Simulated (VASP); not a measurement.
Input of a VASP 6.6.1 run:

Contents of INCAR:

```
SYSTEM = Zn2Ga2O5
  ALGO = Normal
  EDIFF = 1E-6
  ENCUT = 520
  GGA = PE
  ISIF = 2
  ISMEAR = 0
  LASPH = .True.
  LCHARG = .True.
  LELF = .True.
  LREAL = Auto
  LUSENCCL = .False.
  LVHAR = .True.
  LWAVE = .False.
  NBANDS = 184
  NELM = 60
  PREC = Accurate
  SIGMA = 0.05
```

File KPOINTS:

```
k-points
0
Gamma
  9 5 1
  0 0 0
```

Contents of POSCAR:

```
Zn2Ga2O5
1.0
    3.0832930631      0.0000000000      0.0000000000
    0.0000000000      5.8776120342      0.0000000000
    0.0000000000      0.0000000000     22.3354834272
O Ga Zn
20 8 8
Direct
    0.5000000000      0.7281150751      0.0223859045
    0.5000000000      0.2780954463      0.0279040240
    0.0000000000      0.9922791643      0.1143278928
    0.0000000000      0.5096468643      0.1186349477
   -0.5000000000      1.2238305823      0.2050588166
   -0.5000000000      0.7738109535      0.2105769360
    0.0000000000      0.9790780895      0.2932496652
    0.0000000000      0.5290584606      0.2987677847
   -0.5000000000      1.2432421786      0.3851916535
   -0.5000000000      0.7606098786      0.3894987084
   -1.0000000000      1.4747935966      0.4759225773
   -1.0000000000      1.0247739678      0.4814406967
   -1.0000000000      1.0247739678      0.5539710274
   -1.5000000000      1.5247739678      0.5539710274
   -1.5000000000      1.2100378936      0.6736236908
   -1.0000000000      1.7100378936      0.6736236908
   -1.0000000000      1.0247739678      0.7932763542
   -1.5000000000      1.5247739678      0.7932763542
   -1.5000000000      1.2100378936      0.9129290176
   -1.0000000000      1.7100378936      0.9129290176
    0.0000000000      0.4855828670      0.0306159631
    0.5000000000      1.0005543972      0.0677658673
   -0.5000000000      0.5013716314      0.1651969733
    0.0000000000      1.0163431616      0.2023468775
   -0.5000000000      0.7365458813      0.3014797237
    0.0000000000      1.2515174115      0.3386296279
   -1.0000000000      0.7523346457      0.4360607340
   -0.5000000000      1.2673061759      0.4732106382
   -1.5000000000      1.2061530394      0.5841818123
   -1.0000000000      1.7061530393      0.5841818123
   -1.0000000000      1.0286588220      0.7038344757
   -1.5000000000      1.5286588220      0.7038344757
   -1.5000000000      1.2061530394      0.8234871391
   -1.0000000000      1.7061530393      0.8234871391
   -1.0000000000      1.0286588220      0.9431398025
   -1.5000000000      1.5286588220      0.9431398025
```

Potentials or basis: VASP PAW PBE potentials, release 64 (O, Ga_d, Zn).

Launch:

```bash
$ cat potpaw_PBE.64/O/POTCAR potpaw_PBE.64/Ga_d/POTCAR potpaw_PBE.64/Zn/POTCAR > POTCAR
$ mpirun -np 1 vasp_std > vasp.out
```

(1) What does it give for the largest force?

(2) What does it give for the band gap on the k mesh?

Answers

(1) 4.722 eV/Å.

(2) zero (bands 160 and 161 overlap by 0.83 eV).

The PBE single point behind this (36 atoms in its input) took 8 min of wall time on one NVIDIA H100 GPU, with one MPI rank of Intel Xeon Platinum 8481C (Sapphire Rapids). The host and GPU were shared with other jobs.
